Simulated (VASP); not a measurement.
# What spin-orbit coupling changes in ZrO2 (Cubic zirconia), part 3 of 4

Aim: run bands, DOS and a relaxation of ZrO2 (Cubic zirconia) twice, without and with spin-orbit coupling. All runs use r2SCAN. The start is a cell from a database of measured crystal structures.

VASP 6.6.1, plane waves and PAW; the level of theory is named at each step.

So far, gap on the k-mesh (eV): step 2 (reference run) 4.00.

The database entry behind the starting cell differs from later determinations by our own check (about 0.5 % short), so it need not match the best structure at ambient conditions.

## (5) Total and projected DOS (r2SCAN)

This step: r2SCAN; plane waves and PAW (Zr_sv, O) (VASP 6.6.1).

Here the states are counted by energy and projected on the atoms.

INCAR reads:

```
SYSTEM = ZrO2
PREC = Accurate
ENCUT = 520
EDIFF = 1E-06
NELM = 100
ISMEAR = -5
SIGMA = 0.05
LREAL = .FALSE.
ALGO = Normal
METAGGA = R2SCAN
LASPH = .TRUE.
NBANDS = 25
LORBIT = 11
LWAVE = .FALSE.
LCHARG = .FALSE.
KPAR = 4
NEDOS = 2001
```

POSCAR reads:

```
ZrO2
1.0
    0.0000000000      2.5350000000      2.5350000000
    2.5350000000      0.0000000000      2.5350000000
    2.5350000000      2.5350000000      0.0000000000
Zr O
1 2
Direct
    0.0000000000      0.0000000000      0.0000000000
    0.2500000000      0.2500000000      0.2500000000
    0.7500000000      0.7500000000      0.7500000000
```

KPOINTS reads:

```
Automatic mesh
0
Gamma
7 7 7
0 0 0
```

Potentials, in the order of the species: Zr_sv and O (PBE family, release 64).

Launch:

```bash
$ mpirun -np 4 vasp_std
```

What it wrote:

```text
[... set-up lines as in an earlier step ...]
 entering main loop
       N       E                     dE             d eps       ncg     rms          rms(c)
DAV:   1     0.149448822310E+03    0.14945E+03   -0.13901E+04  1000   0.101E+03
DAV:   2    -0.537241790667E+02   -0.20317E+03   -0.19605E+03  1225   0.296E+02
DAV:   3    -0.617241549369E+02   -0.80000E+01   -0.78970E+01  1456   0.528E+01
DAV:   4    -0.618536427712E+02   -0.12949E+00   -0.12935E+00  1135   0.614E+00
[... 1 cycle as in an earlier step ...]
DAV:   6    -0.456434114843E+02    0.16212E+02   -0.10614E+01  1241   0.279E+01    0.713E+00
[... 1 cycle as in an earlier step ...]
DAV:   8    -0.458642836970E+02   -0.31478E-01   -0.31451E-01  1086   0.368E+00    0.195E+00
[... 1 cycle as in an earlier step ...]
DAV:  10    -0.458504490072E+02    0.76523E-03   -0.74180E-03  1144   0.717E-01    0.385E-01
DAV:  11    -0.458509158916E+02   -0.46688E-03   -0.10433E-03  1138   0.265E-01    0.321E-02
DAV:  12    -0.458509138899E+02    0.20017E-05   -0.37038E-05  1217   0.427E-02    0.649E-02
DAV:  13    -0.458509145274E+02   -0.63755E-06   -0.26802E-05  1046   0.466E-02    0.229E-03
DAV:  14    -0.458509148238E+02   -0.29639E-06   -0.13412E-06  1120   0.862E-03
   1 F= -.45850915E+02 E0= -.45850915E+02  d E =0.000000E+00
```

Elapsed: 32 s, on 4 MPI ranks of AMD EPYC 7R43, shared host; peak memory 0.52 GiB.

OUTCAR, selected parts (step 5):

```text
   NELECT =      24.0000    total number of electrons

 E-fermi :   6.9806

  Total        0.6945762      0.6945762      0.6945762     -0.0000000      0.0000000     -0.0000000
  in kB       34.1559676     34.1559676     34.1559676     -0.0000000      0.0000000     -0.0000000
  external PRESSURE =      34.1559676 kB  Pullay stress =       0.0000000 kB

 POSITION                                       TOTAL-FORCE (eV/Angst)
 -----------------------------------------------------------------------------------
      0.00000      0.00000      0.00000        -0.000000     -0.000000     -0.000000
      1.26750      1.26750      1.26750        -0.000000     -0.000000      0.000000
      3.80250      3.80250      3.80250         0.000000      0.000000     -0.000000
 -----------------------------------------------------------------------------------
    total drift:                                0.000000      0.000000      0.000000

  FREE ENERGIE OF THE ION-ELECTRON SYSTEM (eV)
  ---------------------------------------------------
  free  energy   TOTEN  =       -45.8509148238 eV

  energy  without entropy=      -45.8509148238  energy(sigma->0) =      -45.85091482

[... 16 parts as in an earlier step ...]

[... 2 further parts left out ...]
```

Numbers from this step:

| Quantity | Value |
| --- | --- |
| SCF cycles | 14 |
| bands | 25 |
| free energy (TOTEN) | -45.85 eV |
| Fermi energy | 6.981 eV |
| pressure | 3.416 GPa |
| valence top at k | -0.4286, 0.4286, 0 |
| least direct gap at k | 0, 0, 0 |
| gap on the k-mesh | 4.000 eV |

The density of states has structure finer than the step of the table below, so its rows give means over 1 eV, whole bins alone (the curve runs from -12.0 to 11.9 eV). Peaks (eV: height): total -4.7: 4.93, -1.2: 7.30, 4.7: 9.05, 7.0: 4.56; O p -4.7: 2.38, -4.1: 2.09, -1.2: 4.89, -0.6: 2.70; Zr d 4.7: 5.86, 5.2: 2.98, 7.0: 3.40, 8.3: 1.89; Zr p -4.7: 0.0971, -4.0: 0.059, -3.2: 0.0598, -1.2: 0.113; Zr s -4.0: 0.112, -3.2: 0.0847, 4.7: 0.120, 7.9: 0.0421.

States under -12.0 eV and over 11.9 eV are left out. Density of states against energy, zero at the valence-band top; means over each step; values in states/eV/cell:

```csv
energy (eV),total,O p,Zr d,Zr p,Zr s,O s
-7,0,0,0,0,0,0
-6,0.0724,0.0319,0.00683,5.1e-4,0.00426,1.7e-4
-5,2.06,0.981,0.325,0.0355,0.0272,0.00263
-4,2.33,1.24,0.288,0.0370,0.0502,0.0100
-3,1.71,0.979,0.143,0.0337,0.0362,0.0147
-2,2.12,1.33,0.162,0.0368,0.0177,0.0188
-1,3.32,2.29,0.213,0.0548,0.00912,0.00875
0,0.368,0.274,0.0111,0.00171,1.9e-4,0.00122
1,0,0,0,0,0,0
2,0,0,0,0,0,0
3,0,0,0,0,0,0
4,0.275,0.0133,0.205,3.2e-4,8.8e-4,2.8e-4
5,3.72,0.324,2.66,0.0130,0.0258,0.00483
6,0,0,0,0,0,0
7,1.69,0.0852,1.21,0.0112,0.00132,0.110
8,2.31,0.339,1.48,0.0147,0.0119,0.0719
9,1.82,0.399,1.22,0.00515,0.00193,0.0138
10,0.607,0.139,0.247,0.00519,0.0139,0.0156
11,0.706,0.142,0.130,0.0120,0.0116,0.0163
```

The gap on this mesh is 4.00 eV, over the 3.91 eV of the band run, since this mesh misses a band edge. In the top eV of the valence band the largest shares in the PAW spheres are O p 72 %; in the lowest eV of the conduction band, Zr d 69 % and O p 9 %. The rest lies in smaller channels or between the spheres.

## (6) Total and projected DOS (r2SCAN + SOC)

This step: r2SCAN, spin-orbit coupling; plane waves and PAW (Zr_sv, O) (VASP 6.6.1).

Here the states are counted by energy and projected on the atoms.

Changes to INCAR since step 5:

```diff
@@ -11,3 +11,8 @@
 LASPH = .TRUE.
-NBANDS = 25
+LNONCOLLINEAR = .TRUE.
+MAGMOM = 0 0 0 0 0 0 0 0 0
+NBANDS = 36
+GGA_COMPAT = .FALSE.
+LSORBIT = .TRUE.
+LMAXMIX = 4
 LORBIT = 11
```

POSCAR is that of step 5.

KPOINTS is that of step 5.

Launch:

```bash
$ mpirun -np 4 vasp_ncl
```

What it wrote:

```text
[... set-up lines as in an earlier step ...]
 entering main loop
       N       E                     dE             d eps       ncg     rms          rms(c)
DAV:   1     0.186533604022E+03    0.18653E+03   -0.13710E+04  1440   0.140E+03
DAV:   2    -0.464039363493E+02   -0.23294E+03   -0.22046E+03  1756   0.397E+02
[... 2 cycles as in an earlier step ...]
DAV:   5    -0.619215249005E+02   -0.12166E-01   -0.12165E-01  1796   0.183E+00    0.263E+01
[... 1 cycle as in an earlier step ...]
DAV:   7    -0.458917493093E+02   -0.19616E+00   -0.14460E+00  1648   0.102E+01    0.502E+00
DAV:   8    -0.459096627678E+02   -0.17913E-01   -0.20292E-01  1728   0.390E+00    0.245E+00
DAV:   9    -0.459143157325E+02   -0.46530E-02   -0.41171E-02  1576   0.225E+00    0.641E-01
[... 1 cycle as in an earlier step ...]
DAV:  11    -0.459141911352E+02    0.14575E-02   -0.24729E-03  1556   0.599E-01    0.173E-01
DAV:  12    -0.459142314241E+02   -0.40289E-04   -0.73302E-04  1800   0.230E-01    0.475E-02
[... 1 cycle as in an earlier step ...]
DAV:  14    -0.459142004213E+02    0.16196E-04   -0.31171E-05  1496   0.448E-02    0.536E-03
DAV:  15    -0.459141996576E+02    0.76367E-06   -0.35146E-06  1608   0.139E-02
   1 F= -.45914200E+02 E0= -.45914200E+02  d E =0.000000E+00  mag=     0.0000    -0.0000     0.0000
```

Wall time 2.3 min (4 MPI ranks); peak memory 1 GiB; 9.2 min of CPU time.

Parts of OUTCAR (step 6):

```text
   NELECT =      24.0000    total number of electrons

 E-fermi :   6.9690

  Total        0.6922078      0.6922078      0.6922078      0.0000000      0.0000000     -0.0000000
  in kB       34.0395028     34.0395028     34.0395028      0.0000000      0.0000000     -0.0000000
  external PRESSURE =      34.0395028 kB  Pullay stress =       0.0000000 kB

 POSITION                                       TOTAL-FORCE (eV/Angst)
 -----------------------------------------------------------------------------------
      0.00000      0.00000      0.00000         0.000000     -0.000000     -0.000000
      1.26750      1.26750      1.26750        -0.000000      0.000000      0.000000
      3.80250      3.80250      3.80250        -0.000000      0.000000     -0.000000
 -----------------------------------------------------------------------------------
    total drift:                                0.000000      0.000000      0.000000

  FREE ENERGIE OF THE ION-ELECTRON SYSTEM (eV)
  ---------------------------------------------------
  free  energy   TOTEN  =       -45.9141996576 eV

  energy  without entropy=      -45.9141996576  energy(sigma->0) =      -45.91419966

 magnetization (x)
# of ion       s       p       d       tot
------------------------------------------
    1        0.000  -0.000  -0.000  -0.000
    2       -0.000   0.000   0.000   0.000
    3        0.000   0.000   0.000   0.000
--------------------------------------------------
tot         -0.000   0.000  -0.000   0.000

 magnetization (y)
# of ion       s       p       d       tot
------------------------------------------
    1       -0.000  -0.000   0.000  -0.000
    2       -0.000   0.000   0.000  -0.000
    3        0.000   0.000   0.000   0.000
--------------------------------------------------
tot         -0.000  -0.000   0.000  -0.000

 magnetization (z)
# of ion       s       p       d       tot
------------------------------------------
    1        0.000   0.000  -0.000  -0.000
    2        0.000   0.000   0.000   0.000
    3        0.000   0.000   0.000   0.000
--------------------------------------------------
tot          0.000   0.000  -0.000   0.000

[... 17 parts as in an earlier step ...]

[... 2 further parts left out ...]
```

Numbers from this step:

* SCF cycles: 15
* bands: 36
* free energy (TOTEN): -45.91 eV
* Fermi energy: 6.969 eV
* pressure: 3.404 GPa
* gap on the k-mesh: 3.998 eV
* least direct gap on the k-mesh: 4.434 eV

On-site spin-orbit energy by atom:

```csv
atom,on-site spin-orbit energy (eV)
Zr1,-0.126
O2,0.000
O3,0.000
```

The density of states has structure finer than the step of the table below, so its rows give means over 1 eV, whole bins alone (the curve runs from -12.0 to 7.22 eV). Peaks (eV: height): total -4.7: 4.77, -1.1: 5.35, 4.7: 8.12, 7.0: 5.17; O p -4.7: 2.30, -4.0: 2.16, -1.1: 3.63, -0.6: 2.79; Zr d -4.7: 0.802, 4.7: 5.26, 5.2: 3.14, 7.0: 3.82; Zr p -4.7: 0.0932, -3.2: 0.0618, -2.1: 0.0601, -1.1: 0.0966; Zr s -5.0: 0.0415, -4.0: 0.112, -3.2: 0.0848, 4.7: 0.103.

States under -12.0 eV and over 7.2 eV are left out. The density of states by energy, zero at the valence-band top; means over each step; values in states/eV/cell:

```csv
energy (eV),total,O p,Zr d,Zr p,Zr s,O s
-7,0,0,0,0,0,0
-6,0.0723,0.0319,0.00685,5.0e-4,0.00427,1.7e-4
-5,2.04,0.972,0.322,0.0352,0.0274,0.00266
-4,2.34,1.24,0.290,0.0374,0.0502,0.00995
-3,1.71,0.981,0.145,0.0334,0.0364,0.0148
-2,2.12,1.33,0.163,0.0371,0.0182,0.0187
-1,3.30,2.27,0.211,0.0546,0.00857,0.00907
0,0.388,0.289,0.0116,0.00208,1.9e-4,0.00121
1,0,0,0,0,0,0
2,0,0,0,0,0,0
3,0,0,0,0,0,0
4,0.283,0.0135,0.212,3.4e-4,8.7e-4,2.7e-4
5,3.70,0.321,2.65,0.0129,0.0254,0.00505
6,3.3e-4,0,0,0,0,0
```

The gap on this mesh is 4.00 eV, over the 3.91 eV of the band run, since this mesh misses a band edge. In the top eV of the valence band the largest shares in the PAW spheres are O p 72 %; in the lowest eV of the conduction band, Zr d 69 % and O p 9 %. The rest lies in smaller channels or between the spheres.

## (7) Relaxing cell and atoms (r2SCAN)

This step: r2SCAN; plane waves and PAW (Zr_sv, O) (VASP 6.6.1).

Last, the cell itself: ISIF = 3 frees volume, shape and positions, first without the coupling.

INCAR reads:

```
SYSTEM = ZrO2
PREC = Accurate
ENCUT = 520
EDIFF = 1E-06
NELM = 100
ISMEAR = -1
SIGMA = 0.05
LREAL = .FALSE.
ALGO = Normal
METAGGA = R2SCAN
LASPH = .TRUE.
NBANDS = 18
LORBIT = 11
LWAVE = .FALSE.
LCHARG = .FALSE.
KPAR = 4
IBRION = 2
NSW = 60
ISIF = 3
EDIFFG = -0.01
```

POSCAR is that of step 6.

KPOINTS is that of step 6.

Launch:

```bash
$ mpirun -np 4 vasp_std
```

What it wrote:

```text
[... set-up lines as in an earlier step ...]
 entering main loop
       N       E                     dE             d eps       ncg     rms          rms(c)
DAV:   1     0.168979205561E+03    0.16898E+03   -0.14556E+04   720   0.139E+03
DAV:   2    -0.517543737190E+02   -0.22073E+03   -0.21490E+03   914   0.372E+02
DAV:   3    -0.614967078696E+02   -0.97423E+01   -0.96998E+01  1004   0.752E+01
DAV:   4    -0.618500143287E+02   -0.35331E+00   -0.35295E+00  1046   0.110E+01
DAV:   5    -0.618556822025E+02   -0.56679E-02   -0.56671E-02   932   0.132E+00    0.256E+01
DAV:   6    -0.456569704809E+02    0.16199E+02   -0.14926E+01   876   0.387E+01    0.721E+00
DAV:   7    -0.458234113351E+02   -0.16644E+00   -0.14080E+00   858   0.962E+00    0.467E+00
DAV:   8    -0.458748272677E+02   -0.51416E-01   -0.50470E-01   750   0.547E+00    0.155E+00
DAV:   9    -0.458507302598E+02    0.24097E-01   -0.14376E-01   760   0.282E+00    0.568E-01
DAV:  10    -0.458512033784E+02   -0.47312E-03   -0.13106E-02   728   0.117E+00    0.514E-01
DAV:  11    -0.458509863527E+02    0.21703E-03   -0.46988E-03   738   0.591E-01    0.729E-02
DAV:  12    -0.458509188315E+02    0.67521E-04   -0.43279E-04   910   0.178E-01    0.605E-02
DAV:  13    -0.458509154216E+02    0.34099E-05   -0.26272E-05   790   0.478E-02    0.533E-03
DAV:  14    -0.458509151943E+02    0.22735E-06   -0.13697E-06   530   0.798E-03
   1 F= -.45850915E+02 E0= -.45850915E+02  d E =-.458509E+02
 curvature:   0.00 expect dE= 0.000E+00 dE for cont linesearch  0.000E+00
 trial: gam= 0.00000 g(F)=  0.128E-47 g(S)=  0.231E-01 ort = 0.000E+00 (trialstep = 0.100E+01)
 search vector abs. value=  0.231E-01
 bond charge predicted
       N       E                     dE             d eps       ncg     rms          rms(c)
DAV:   1    -0.459835144048E+02   -0.13260E+00   -0.50455E+00   774   0.221E+01    0.407E+00
DAV:   2    -0.458720489712E+02    0.11147E+00   -0.44830E-01   860   0.549E+00    0.168E+00
DAV:   3    -0.458444161206E+02    0.27633E-01   -0.65475E-02   934   0.226E+00    0.322E-01
DAV:   4    -0.458432597028E+02    0.11564E-02   -0.14388E-02  1114   0.879E-01    0.312E-01
DAV:   5    -0.458440660328E+02   -0.80633E-03   -0.66414E-04   946   0.193E-01    0.124E-01
DAV:   6    -0.458445559880E+02   -0.48996E-03   -0.10966E-03  1056   0.156E-01    0.314E-02
DAV:   7    -0.458445543108E+02    0.16772E-05   -0.19148E-05   766   0.382E-02    0.132E-02
DAV:   8    -0.458445524922E+02    0.18185E-05   -0.80653E-06   818   0.241E-02    0.326E-03
DAV:   9    -0.458445526134E+02   -0.12115E-06   -0.45607E-07   360   0.634E-03
   2 F= -.45844553E+02 E0= -.45844553E+02  d E =0.636258E-02
 trial-energy change:    0.006363  1 .order    0.006075   -0.023119    0.035270
 step:   0.3889(harm=  0.3959)  dis= 0.00000  next Energy=   -45.855394 (dE=-0.448E-02)
 bond charge predicted
       N       E                     dE             d eps       ncg     rms          rms(c)
DAV:   1    -0.459094806669E+02   -0.64928E-01   -0.18941E+00   766   0.135E+01    0.255E+00
DAV:   2    -0.458649932869E+02    0.44487E-01   -0.15645E-01   808   0.329E+00    0.998E-01
DAV:   3    -0.458549667340E+02    0.10027E-01   -0.25739E-02   924   0.141E+00    0.185E-01
DAV:   4    -0.458547876201E+02    0.17911E-03   -0.43438E-03  1194   0.472E-01    0.197E-01
DAV:   5    -0.458551718416E+02   -0.38422E-03   -0.24660E-04  1082   0.116E-01    0.705E-02
DAV:   6    -0.458553569250E+02   -0.18508E-03   -0.32724E-04  1038   0.912E-02    0.159E-02
DAV:   7    -0.458553569080E+02    0.17017E-07   -0.62182E-06   762   0.219E-02
   3 F= -.45855357E+02 E0= -.45855357E+02  d E =-.444171E-02
 curvature:  -0.20 expect dE=-0.113E-05 dE for cont linesearch -0.113E-05
 trial: gam= 0.00000 g(F)=  0.324E-47 g(S)=  0.569E-05 ort =-0.363E-03 (trialstep = 0.878E+00)
 search vector abs. value=  0.569E-05
 reached required accuracy - stopping structural energy minimisation
```

It took 59 s on 4 MPI ranks; peak memory 0.53 GiB.

OUTCAR, selected parts (step 7):

```text
   k-points           NKPTS =     20   k-points in BZ     NKDIM =     20   number of bands    NBANDS=     18

   NELECT =      24.0000    total number of electrons

 E-fermi :   8.0572

 k-point     1 :       0.0000    0.0000    0.0000
  band No.  band energies     occupation
    ...
      8       1.5909      2.00000
      9       1.5909      2.00000
     10       6.3542      2.00000
     11       6.3542      2.00000
     12       6.3542      2.00000
     13      10.7690      0.00000
     14      10.7690      0.00000
     15      14.0700      0.00000
     16      16.8600      0.00000
     17      16.8600      0.00000
    ...

  Total       -0.0108603     -0.0108603     -0.0108603     -0.0000000     -0.0000000      0.0000000
  in kB       -0.5271792     -0.5271792     -0.5271792     -0.0000000     -0.0000000      0.0000000
  external PRESSURE =      -0.5271792 kB  Pullay stress =       0.0000000 kB

 POSITION                                       TOTAL-FORCE (eV/Angst)
 -----------------------------------------------------------------------------------
      0.00000      0.00000      0.00000         0.000000     -0.000000     -0.000000
      1.27299      1.27299      1.27299        -0.000000     -0.000000     -0.000000
      3.81896      3.81896      3.81896         0.000000      0.000000      0.000000
 -----------------------------------------------------------------------------------
    total drift:                                0.000000      0.000000      0.000000

  FREE ENERGIE OF THE ION-ELECTRON SYSTEM (eV)
  ---------------------------------------------------
  free  energy   TOTEN  =       -45.8553569080 eV

  energy  without entropy=      -45.8553569080  energy(sigma->0) =      -45.85535691

 reached required accuracy - stopping structural energy minimisation

[... 6 parts as in an earlier step ...]

[... 10 further parts left out ...]
```

The run keeps the 48 symmetry operations of its start, so it cannot find a distortion of lower symmetry.

Step by step:

```csv
step,energy less that of the first step (eV),largest force (eV/Å),pressure (GPa),volume (Å³)
1,0.0000,0.0000,3.40,32.58
2,0.0064,0.0000,-5.02,33.68
3,-0.0044,0.0000,-0.05,33.01
```

```csv
"conventional cell, symmetrised",before,after,change
a (Å),5.070,5.092,+0.4 %
b (Å),5.070,5.092,+0.4 %
c (Å),5.070,5.092,+0.4 %
volume (Å³/atom),10.86,11.00,+1.3 %
```

The relaxed structure:

```cif
data_structure
_symmetry_space_group_name_H-M 'P 1'
_symmetry_Int_Tables_number 1
_cell_length_a 3.6006
_cell_length_b 3.6006
_cell_length_c 3.6006
_cell_angle_alpha 60.000
_cell_angle_beta 60.000
_cell_angle_gamma 60.000
_cell_volume 33.01
loop_
_atom_site_label
_atom_site_type_symbol
_atom_site_fract_x
_atom_site_fract_y
_atom_site_fract_z
_atom_site_occupancy
Zr1 Zr 0.00000 0.00000 0.00000 1
O2 O 0.25000 0.25000 0.25000 1
O3 O 0.75000 0.75000 0.75000 1
```

Numbers from this step:

```
bands                           : 18
free energy (TOTEN)             : -45.86 eV
Fermi energy                    : 8.057 eV
pressure                        : -0.05272 GPa
SCF cycles over all ionic steps : 30
gap on the k-mesh               : 3.957 eV
least direct gap on the k-mesh  : 4.415 eV
```

It ends with forces that vanish by symmetry and a pressure of -0.05 GPa.

(Continued in part 4 of 4.)

[Lines on the potential files, build, host, timing and source positions are cut from VASP's logs without a mark.]

[Logs are printed without paths, hosts, clocks, repeated set-up lines and the standing remarks that a program may print on its own settings, such as how far it seeks lower states.]

[Hosts, paths, dates, database ids (printed as entryN), source tags and the programs' standing remarks are cut or masked in the printed files.]

[A measured line is paired with the nearest computed mode of its activity, which favours agreement.]

[In band tables of VASP the shares of atoms and orbitals are scaled to a sum of 1 inside the atoms' spheres.]
